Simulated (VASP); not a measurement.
Write the native input for VASP 6.6.1 that does the following.

```
Task                   : single point
Functional             : PBE
Potentials or basis    : VASP PAW PBE potentials, release 64 (Y_sv, As)
Cutoff                 : 520 eV
k mesh                 : 2 × 2 × 2
Occupations            : gaussian, width 0.1 eV
Spin                   : no spin polarisation
Dipole correction      : no
Further INCAR settings : LREAL = Auto; ALGO = Fast; EDIFF = 1e-07; NBANDS = 74
```

The structure of Y8As7 (a cell with a defect) lies in POSCAR:

```
Y8As7
1.0
    0.0000000000      5.8482840000      5.8482840000
    5.8482840000      0.0000000000      5.8482840000
    5.8482840000      5.8482840000      0.0000000000
Y As
8 7
Direct
    0.0201090611     -0.0112613375     -0.0048806624
   -0.0207949888      0.0072098072      0.5063345077
   -0.0005163053      0.4999508403     -0.0020379482
   -0.0005175022      0.4999493014      0.5016928897
    0.4974522441      0.0016474918      0.0495547070
    0.4974507052      0.0016471498      0.4504348626
    0.4920963141      0.5200335688     -0.0065217421
    0.5106827917      0.4787024707      0.5048489437
    0.2239559502      0.2754989327      0.2498163564
    0.5922000368     -0.0915530094      0.7492206261
    0.2458028714      0.7440739882      0.2713088147
    0.2458027859      0.7440737317      0.7379001259
    0.7554987925      0.2538695966      0.2280191078
    0.7554988780      0.2538698531      0.7616962514
    0.7721790700      0.7271311551      0.2498894548
```

These files were run (other wordings do the same):

INCAR

```
  ALGO = Fast
  EDIFF = 1E-7
  ENCUT = 520
  GGA = PE
  ISIF = 2
  ISMEAR = 0
  LASPH = True
  LCHARG = False
  LREAL = Auto
  LWAVE = False
  NBANDS = 74
  NELM = 100
  PREC = Accurate
  SIGMA = 0.1
```

KPOINTS

```
k-points
0
Gamma
  2 2 2
```

Potentials or basis: VASP PAW PBE potentials, release 64 (Y_sv, As).

The run is started by

```bash
$ cat potpaw_PBE.64/Y_sv/POTCAR potpaw_PBE.64/As/POTCAR > POTCAR
$ mpirun -np 1 vasp_std > vasp.out
```

Results of the run:

```yaml
Pressure: -0.2 GPa
Largest_force: 1.752 eV/Å
Band_gap_on_the_k_mesh: none (metal or under the smearing width)
```

Caveat: the k mesh is coarse (spacing up to 0.47 Å⁻¹), so the values aren't converged.

It took 15 min on 1 thread of AMD EPYC 9R45 96-Core Processor (Zen 5), on a shared host, peak memory 0.63 GiB.
